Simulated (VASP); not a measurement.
# Settings for AlN: rigid-band doping

AlN, F-43m (no. 216), 2 atoms in the cell. PBE, rigid bands at a fixed Fermi level; PAW potentials Al, N (PBE set). VASP 6.6.1.

Wanted: carrier densities within 10 %.

Carrier densities: for Fermi levels at -0.1, 0 and 0.05 eV from the valence top, then at -0.05, 0 and 0.1 eV from the conduction bottom; negative numbers are holes.

POSCAR:
```
AlN
1.0
    0.0000000000      2.1839935596      2.1839935596
    2.1839935596      0.0000000000      2.1839935596
    2.1839935596      2.1839935596      0.0000000000
Al N
1 1
Direct
    0.0000000000      0.0000000000      0.0000000000
    0.2500000000      0.2500000000      0.2500000000
```

The series start from k mesh: 18 × 18 × 18; Cutoff ENCUT (eV): 400. Each series keeps the choices made before it, and each single choice may use up half of a tolerance.

## k mesh

| k mesh | Carrier densities, largest deviation | Time (s) |
|---|---|---|
| 9 × 9 × 9 | 1723 % | 12 |
| 13 × 13 × 13 | 530 % | 15 |
| 18 × 18 × 18 | 34 % | 23 |
| 25 × 25 × 25 | 75 % | 34 |
| 34 × 34 × 34 (reference) | 0 % | 66 |

## Cutoff ENCUT (eV)

| Cutoff ENCUT (eV) | Carrier densities, largest deviation | Time (s) |
|---|---|---|
| 250 | 48 % | 35 |
| 300 | 9.1 % | 55 |
| 350 | 4.8 % | 57 |
| 400 | 19 % | 66 |
| 500 | 0.16 % | 76 |
| 600 | 0.36 % | 128 |
| 750 (reference) | 0 % | 160 |

## Question

The rows run from the loosest to the tightest. For each series: choose the loosest value from which every tighter one stays within half of the tolerance.

## Answer

- k mesh: 34 × 34 × 34, the tightest run, since the next looser one already misses (convergence isn't shown beyond it)
- Cutoff ENCUT (eV): 500

## All choices together

| Input | Carrier densities, largest deviation | Time (s) |
|---|---|---|
| the mesh of a ground-state run (naive) | 1721 % | 12 |
| chosen settings | 0.16 % | 76 |
| reference settings throughout | 0 % | 160 |

The chosen settings stay within the tolerance of the reference run, but the reference itself isn't shown to be converged in: k mesh.

Values of the reference run: Carrier densities: -3.42e21, -8.7e20, -3.32e20, 1.04e19, 2.92e19, 1.3e20 cm^-3.

## The input

INCAR.step1:
```
SYSTEM = AlN
PREC = Accurate
ENCUT = 500
EDIFF = 1E-6
ISMEAR = 0
SIGMA = 0.02
LASPH = .True.
LREAL = .False.
ALGO = Normal
NELM = 120
LWAVE = .False.
LCHARG = .True.
NBANDS = 11
KPAR = 2
GGA = PE
```

INCAR.step2, as INCAR.step1 but for:
```
- LWAVE = .False.
- LCHARG = .True.
+ LCHARG = .False.
+ ISTART = 0
+ LWAVE = .True.
+ ICHARG = 11
```

INCAR.step3:
```
SYSTEM = AlN
PREC = Accurate
ENCUT = 500
EDIFF = 1E-6
ISMEAR = -1
SIGMA = 0.04309
LASPH = .True.
LREAL = .False.
ALGO = None
NELM = 1
LCHARG = .False.
NBANDS = 11
GGA = PE
ISTART = 1
LWAVE = .False.
ICHARG = 11
KPAR = 2
EFERMI = 5.8698
```

INCAR.step4, as INCAR.step3 but for:
```
- EFERMI = 5.8698
+ EFERMI = 5.9698
```

INCAR.step5 to INCAR.step8 change the same tags: EFERMI = 6.0198, 9.2379, 9.2879, 9.3879.

KPOINTS.step1:
```
k-points
0
Gamma
  9 9 9
```

KPOINTS.step2:
```
Automatic mesh
0
Gamma
  34 34 34
  0 0 0
```

Commands (each step's output is kept before the next begins):
```
cat potpaw_PBE.64/Al/POTCAR potpaw_PBE.64/N/POTCAR > POTCAR
cp INCAR.step1 INCAR
cp KPOINTS.step1 KPOINTS
mpirun -np 2 vasp_std > vasp.out
cp INCAR.step2 INCAR
cp KPOINTS.step2 KPOINTS
mpirun -np 2 vasp_std > vasp.out
cp INCAR.step3 INCAR
mpirun -np 2 vasp_std > vasp.out
cp INCAR.step4 INCAR
mpirun -np 2 vasp_std > vasp.out
cp INCAR.step5 INCAR
mpirun -np 2 vasp_std > vasp.out
cp INCAR.step6 INCAR
mpirun -np 2 vasp_std > vasp.out
cp INCAR.step7 INCAR
mpirun -np 2 vasp_std > vasp.out
cp INCAR.step8 INCAR
mpirun -np 2 vasp_std > vasp.out
```

The chosen input took VASP 6.6.1 76 s on 2 cores (Intel Xeon Platinum 8259CL @ 2.50GHz (Skylake/Cascade Lake)), a shared host.

## An input that fails: Fermi levels taken from another run whose energies lie 1 eV higher

It runs to its end, but against the starting run it is off by 24193 % in the carrier densities.

Changed tags against the starting input:
```
(step 3)
- EFERMI = 5.8873
+ EFERMI = 6.8873
(step 4)
- EFERMI = 5.9873
+ EFERMI = 6.9873
(step 5)
- EFERMI = 6.0373
+ EFERMI = 7.0373
(step 6)
- EFERMI = 9.2407
+ EFERMI = 10.2407
(step 7)
- EFERMI = 9.2907
+ EFERMI = 10.2907
(step 8)
- EFERMI = 9.3907
+ EFERMI = 10.3907
```
